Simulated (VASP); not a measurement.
# Sc6Te2Ru (P-62m) in VASP: single point with PBEsol

Aim: the single point of Sc6Te2Ru with PBEsol.

Program: VASP 6.6.1. These are calculated values, not measurements. Logs are shortened: lines on timing, memory, paths and dates and some standing lists are left out, and cuts for length are marked.

### Step 1. The cell of the first run

The structure is hexagonal, space group P-62m (No. 189). The conventional cell has a = 7.888 Å, b = 7.888 Å, c = 3.912 Å, α = 90.00°, β = 90.00°, γ = 120.00°. Sc (site symmetry m2m) has 2 Ru at 2.69 Å and 2 Te at 3.09 Å and 8 Sc at 3.20 to 3.60 Å within 3.6 Å. Within 4.0 Å of Sc (site symmetry m2m) lie 1 Ru at 3.02 Å and 4 Te at 3.14 Å and 8 Sc at 3.28 to 3.91 Å. Te (site symmetry -6) has 9 Sc at 3.09 to 3.14 Å and 2 Te at 3.91 Å within 4.1 Å. Within 3.5 Å of Ru (site symmetry -62m) lie 9 Sc at 2.69 to 3.02 Å.

### Step 2. Single point, PBEsol (23.42 Å³/atom)

Contents of INCAR:

```
SYSTEM = Sc6Te2Ru
ALGO = Fast
EDIFF = 1E-6
ENCUT = 520
GGA = PS
ISIF = 2
ISMEAR = 0
LASPH = .TRUE.
LCHARG = .FALSE.
LREAL = .FALSE.
LWAVE = .FALSE.
NBANDS = 56
NELM = 60
PREC = Accurate
SIGMA = 0.1
```

Contents of KPOINTS:

```
k-points
0
G
  6 6 10
  0 0 0
```

Contents of POSCAR:

```
Sc6Te2Ru
1.0
    7.8879860228      0.0000000000      0.0000000000
   -3.9439930114      6.8311962804      0.0000000000
    0.0000000000      0.0000000000      3.9116713194
Sc Te Ru
6 2 1
Direct
    0.2343083635      0.0000000000      0.5000000000
    0.0000000000      0.2343083635      0.5000000000
    0.7656916365      0.7656916365      0.5000000000
    0.6170226723      0.0000000000      0.0000000000
    0.0000000000      0.6170226723      0.0000000000
    0.3829773277      0.3829773277      0.0000000000
    0.3333333333      0.6666666667      0.5000000000
    0.6666666667      0.3333333333      0.5000000000
    0.0000000000      0.0000000000      0.0000000000
```

Potentials or basis: VASP PAW PBE potentials, release 64 (Sc_sv, Te, Ru_pv).

On the command line:

```sh
$ cat potpaw_PBE.64/Sc_sv/POTCAR potpaw_PBE.64/Te/POTCAR potpaw_PBE.64/Ru_pv/POTCAR > POTCAR
$ mpirun -np 1 vasp_std > vasp.out
```

OUTCAR:

```text
SYSTEM = Sc6Te2Ru
   EDIFF = 1E-6
   ENCUT = 520
   GGA = PS
   ISIF = 2
   ISMEAR = 0
   LASPH = .TRUE.
   LREAL = .FALSE.
   NELM = 60
   PREC = Accurate

 ion  position               nearest neighbor table
   1  0.234  0.000  0.500-   9 2.69   9 2.69   7 3.09   8 3.09   2 3.20   3 3.20   5 3.28   5 3.28
                             6 3.28   6 3.28
   2  0.000  0.234  0.500-   9 2.69   9 2.69   8 3.09   7 3.09   3 3.20   1 3.20   4 3.28   4 3.28
                             6 3.28   6 3.28
   3  0.766  0.766  0.500-   9 2.69   9 2.69   8 3.09   7 3.09   2 3.20   1 3.20   4 3.28   4 3.28
                             5 3.28   5 3.28
   4  0.617  0.000  0.000-   9 3.02   8 3.14   8 3.14   7 3.14   7 3.14   2 3.28   3 3.28   3 3.28
                             2 3.28
   5  0.000  0.617  0.000-   9 3.02   7 3.14   7 3.14   8 3.14   8 3.14   1 3.28   1 3.28   3 3.28
                             3 3.28
   6  0.383  0.383  0.000-   9 3.02   7 3.14   7 3.14   8 3.14   8 3.14   1 3.28   1 3.28   2 3.28
                             2 3.28
   7  0.333  0.667  0.500-   1 3.09   2 3.09   3 3.09   5 3.14   5 3.14   4 3.14   4 3.14   6 3.14
                             6 3.14
   8  0.667  0.333  0.500-   2 3.09   1 3.09   3 3.09   4 3.14   4 3.14   5 3.14   5 3.14   6 3.14
                             6 3.14
   9  0.000  0.000  0.000-   2 2.69   3 2.69   2 2.69   3 2.69   1 2.69   1 2.69   6 3.02   5 3.02
                             4 3.02

  LATTYP: Found a hexagonal cell.
 ALAT       =     7.8879860228
 C/A-ratio  =     0.4959024152

  Lattice vectors:

 A1 = (   7.8879860228,   0.0000000000,   0.0000000000)
 A2 = (  -3.9439930114,   6.8311962804,   0.0000000000)
 A3 = (   0.0000000000,   0.0000000000,   3.9116713194)

Analysis of symmetry for initial positions (statically):
=====================================================================
 Subroutine PRICEL returns:
 Original cell was already a primitive cell.

 Routine SETGRP: Setting up the symmetry group for a
 hexagonal supercell.

 Subroutine GETGRP returns: Found 12 space group operations
 (whereof 12 operations were pure point group operations)
 out of a pool of 24 trial point group operations.

The static configuration has the point symmetry D_3h.

Analysis of symmetry for dynamics (positions and initial velocities):
=====================================================================
 Subroutine PRICEL returns:
 Original cell was already a primitive cell.

 Routine SETGRP: Setting up the symmetry group for a
 hexagonal supercell.

 Subroutine GETGRP returns: Found 12 space group operations
 (whereof 12 operations were pure point group operations)
 out of a pool of 24 trial point group operations.

The dynamic configuration has the point symmetry D_3h.

 Subroutine INISYM returns: Found 12 space group operations
 (whereof 12 operations are pure point group operations),
 and found     1 'primitive' translations

----------------------------------------------------------------------------------------

                                     Primitive cell

  volume of cell :     210.7780

  direct lattice vectors                    reciprocal lattice vectors
     7.887986023  0.000000000  0.000000000     0.126775073  0.073193622  0.000000000
    -3.943993011  6.831196280  0.000000000     0.000000000  0.146387244  0.000000000
     0.000000000  0.000000000  3.911671319     0.000000000  0.000000000  0.255645201

  length of vectors
     7.887986023  7.887986023  3.911671319     0.146387244  0.146387244  0.255645201

  position of ions in fractional coordinates (direct lattice)
     0.234308363  0.000000000  0.500000000
     0.000000000  0.234308363  0.500000000
     0.765691637  0.765691637  0.500000000
     0.617022672  0.000000000  0.000000000
     0.000000000  0.617022672  0.000000000
     0.382977328  0.382977328  0.000000000
     0.333333333  0.666666667  0.500000000
     0.666666667  0.333333333  0.500000000
     0.000000000  0.000000000  0.000000000

  ion indices of the primitive-cell ions
   primitive index   ion index
                 1           1
                 2           2
                 3           3
                 4           4
                 5           5
                 6           6
                 7           7
                 8           8
                 9           9

----------------------------------------------------------------------------------------

 KPOINTS: k-points

Automatic generation of k-mesh.
 Grid dimensions read from file:
 generate k-points for:    6    6   10

 Generating k-lattice:

  Cartesian coordinates                     Fractional coordinates (reciprocal lattice)
     0.021129179  0.012198937  0.000000000     0.166666667  0.000000000  0.000000000
     0.000000000  0.024397874  0.000000000     0.000000000  0.166666667  0.000000000
     0.000000000  0.000000000  0.025564520     0.000000000  0.000000000  0.100000000

  Length of vectors
     0.024397874  0.024397874  0.025564520

  Shift w.r.t. Gamma in fractional coordinates (k-lattice)
     0.000000000  0.000000000  0.000000000

 Subroutine IBZKPT returns following result:
 ===========================================

 Found     42 irreducible k-points:

 Following reciprocal coordinates:
            Coordinates               Weight
  0.000000  0.000000  0.000000      1.000000
  0.166667  0.000000  0.000000      6.000000
  0.333333 -0.000000  0.000000      6.000000
  0.500000  0.000000  0.000000      3.000000
  0.166667  0.166667  0.000000      6.000000
  0.333333  0.166667  0.000000     12.000000
[... 16 lines left out ...]
  0.166667  0.000000  0.300000     12.000000
  0.333333 -0.000000  0.300000     12.000000
 [... further k-points ...]
   k-points           NKPTS =     42   k-points in BZ     NKDIM =     42   number of bands    NBANDS=     56
   number of dos      NEDOS =    301   number of ions     NIONS =      9
   total plane-waves  NPLWV = 108000
   dimension x,y,z NGX =    60 NGY =   60 NGZ =   30
   dimension x,y,z NGXF=   120 NGYF=  120 NGZF=   60
   ions per type =               6   2   1
   NGX,Y,Z   is equivalent  to a cutoff of  12.65, 12.65, 12.75 a.u.
   NGXF,Y,Z  is equivalent  to a cutoff of  25.29, 25.29, 25.50 a.u.
 SYSTEM =  Sc6Te2Ru
   PREC   = accura    normal or accurate (medium, high low for compatibility)
   ISTART =      0    job   : 0-new  1-cont  2-samecut
   ICHARG =      2    charge: 1-file 2-atom 10-const
   ISPIN  =      1    spin polarized calculation?
   LNONCOLLINEAR =      F non collinear calculations
   LSORBIT =      F    spin-orbit coupling
   LASPH  =      T    aspherical Exc in radial PAW
   ENCUT  =  520.0 eV  38.22 Ry    6.18 a.u.  14.67 14.67  7.27*2*pi/ulx,y,z
   NELM   =     60;   NELMIN=  2; NELMDL= -5     # of ELM steps
   EDIFF  = 0.1E-05   stopping-criterion for ELM
   LREAL  =      F    real-space projection
   EDIFFG = 0.1E-04   stopping-criterion for IOM
   NSW    =      0    number of steps for IOM
   IBRION =     -1    ionic relax: 0-MD 1-quasi-New 2-CG
   NFREE  =      0    steps in history (QN), initial steepest desc. (CG)
   ISIF   =      2    stress and relaxation
   ISYM   =      2    0-nonsym 1-usesym 2-fastsym
   POTIM  = 0.5000    time-step for ionic-motion
   TEBEG  =    0.0;   TEEND  =   0.0 temperature during run
   PSTRESS=    0.0 pullay stress
   NELECT =      92.0000    total number of electrons
   NUPDOWN=      -1.0000    fix difference up-down
   EMIN   =  10.00;   EMAX   =-10.00  energy-range for DOS
   EFERMI =   0.00;   METHOD = LEGACY
   ISMEAR =     0;   SIGMA  =   0.10  broadening in eV -4-tet -1-fermi 0-gaus
   EFERMI_NEDOS =   21; number of points for ismear=-14 and -15
   IALGO  =     68    algorithm
   IMIX   =      4    mixing-type and parameters
     AMIX     =   0.40;   BMIX     =  1.00
     AMIX_MAG =   1.60;   BMIX_MAG =  1.00
  volume/ion in A,a.u.               =      23.42       158.04
  Fermi-wavevector in a.u.,A,eV,Ry     =   1.241831  2.346720 20.982132  1.542143
  Thomas-Fermi vector in A             =   2.376211
   LORBIT       =      0    0 simple, 1 ext, 2 COOP (PROOUT), +10 PAW based schemes
   GGA     = PS    functional components
   LHFCALC =     F    Hartree Fock is set to
   AEXX    =    0.0000 exact exchange contribution
   IVDW    =     0    specifies the selected vdW correction
   LEPSILON=     F    determine dielectric tensor
   LRPA    =     F    only Hartree local field effects (RPA)
 non-spin polarized calculation
 RMM-DIIS sequential band-by-band and
 Gauss-broadening in eV      SIGMA  =   0.10
  energy-cutoff  :      520.00
  volume of cell :      210.78
 maximum number of plane-waves:      5757
 NGX is ok and might be reduce to    60
   NGX = 29   NGY = 29   NGZ = 15

 number of electron      92.0000007 magnetization

 Free energy of the ion-electron system (eV)
  ---------------------------------------------------
  ext. energy  EPLUGINS =         0.00000000
  ---------------------------------------------------
  free energy    TOTEN  =       -63.32306120 eV

  energy without entropy =      -63.27255642  energy(sigma->0) =      -63.29780881

 E-fermi :   5.9247     XC(G=0): -10.4173

 val. band max:        5.9205188330   @ k =   0.5000   0.0000   0.4000
 cond. band min:       5.9290468057   @ k =   0.1667   0.0000   0.1000
 fundamental gap:      0.0085279727
 Fermi energy:         5.9246801785

 k-point     1 :       0.0000    0.0000    0.0000
  band No.  band energies     occupation
      1     -43.9058      2.00000
      2     -43.9042      2.00000
      3     -43.9042      2.00000
      4     -43.3771      2.00000
      5     -43.3602      2.00000
      6     -43.3602      2.00000
[... 48 lines left out ...]
     55       7.3774      0.00000
     56       7.4918      0.00000

 k-point     2 :       0.1667    0.0000    0.0000
  band No.  band energies     occupation
      1     -43.9057      2.00000
      2     -43.9043      2.00000
      3     -43.9043      2.00000
      4     -43.3772      2.00000
      5     -43.3601      2.00000
      6     -43.3601      2.00000
[... 48 lines left out ...]
     55       7.3812      0.00000
     56       7.5769      0.00000

 k-point     3 :       0.3333   -0.0000    0.0000
  band No.  band energies     occupation
      1     -43.9054      2.00000
      2     -43.9046      2.00000
      3     -43.9044      2.00000
      4     -43.3773      2.00000
      5     -43.3601      2.00000
      6     -43.3600      2.00000
[... 1172 lines left out ...]
 k-point    23 :       0.1667    0.0000    0.3000
  band No.  band energies     occupation
      1     -43.9039      2.00000
      2     -43.9030      2.00000
      3     -43.9030      2.00000
      4     -43.3791      2.00000
      5     -43.3581      2.00000
      6     -43.3581      2.00000
[... 48 lines left out ...]
     55       7.2499      0.00000
     56       7.9092      0.00000

 k-point    24 :       0.3333   -0.0000    0.3000
  band No.  band energies     occupation
      1     -43.9037      2.00000
      2     -43.9032      2.00000
      3     -43.9030      2.00000
      4     -43.3791      2.00000
      5     -43.3581      2.00000
      6     -43.3580      2.00000
[... 48 lines left out ...]
     55       7.3357      0.00000
     56       7.9300      0.00000

 [... further k-points ...]

------------------------ aborting loop because EDIFF is reached ----------------------------------------

  FORCE on cell =-STRESS in cart. coord.  units (eV):
  Direction    XX          YY          ZZ          XY          YZ          ZX
  --------------------------------------------------------------------------------------
  -------------------------------------------------------------------------------------
  Total       -7.7971709     -7.7971709     -7.7453377      0.0000000      0.0000000      0.0000000
  in kB      -59.2682883    -59.2682883    -58.8742904      0.0000000      0.0000000      0.0000000
  external PRESSURE =     -59.1369556 kB  Pullay stress =       0.0000000 kB

 VOLUME and BASIS-vectors are now :
 -----------------------------------------------------------------------------
  energy-cutoff  :      520.00
  volume of cell :      210.78
      direct lattice vectors                 reciprocal lattice vectors
     7.887986023  0.000000000  0.000000000     0.126775073  0.073193622  0.000000000
    -3.943993011  6.831196280  0.000000000     0.000000000  0.146387244  0.000000000
     0.000000000  0.000000000  3.911671319     0.000000000  0.000000000  0.255645201

 POSITION                                       TOTAL-FORCE (eV/Angst)
 -----------------------------------------------------------------------------------
      1.84822      0.00000      1.95584         0.015955      0.000000     -0.000000
     -0.92411      1.60061      1.95584        -0.007978      0.013818      0.000000
      3.01988      5.23059      1.95584        -0.007978     -0.013818     -0.000000
      4.86707      0.00000      0.00000         0.005833      0.000000      0.000000
     -2.43353      4.21500      0.00000        -0.002916      0.005051      0.000000
      1.51046      2.61619      0.00000        -0.002916     -0.005051      0.000000
     -0.00000      4.55413      1.95584        -0.000000      0.000000      0.000000
      3.94399      2.27707      1.95584        -0.000000      0.000000      0.000000
      0.00000      0.00000      0.00000        -0.000000      0.000000      0.000000
 -----------------------------------------------------------------------------------
    total drift:                                0.000000      0.000000      0.000000

  FREE ENERGIE OF THE ION-ELECTRON SYSTEM (eV)
  ---------------------------------------------------
  free  energy   TOTEN  =       -63.3230611983 eV

  energy  without entropy=      -63.2725564209  energy(sigma->0) =      -63.29780881
```

Run time: 31 min. Hardware: 1 thread of Intel Xeon 8259CL, shared host; peak memory 0.6 GiB.

What came out:

```yaml
Free_energy: -63.3231 eV
Pressure: -5.9 GPa
Largest_force: 0.016 eV/Å
Band_gap_on_the_k_mesh: zero (bands 46 and 47 overlap by 0.50 eV)
```

Forces in eV/Å, atoms in the order of the input:
```
Sc   0.016  0.000  0.000
Sc  -0.008  0.014  0.000
Sc  -0.008 -0.014  0.000
Sc   0.006  0.000  0.000
Sc  -0.003  0.005  0.000
Sc  -0.003 -0.005  0.000
Te   0.000  0.000  0.000
Te   0.000  0.000  0.000
Ru   0.000  0.000  0.000
```

Caveat: the cell stands under tension; the PAW data sets were made with another functional, which shifts forces and pressure a little; spin-orbit coupling is left out, which moves the levels of the heavy elements.
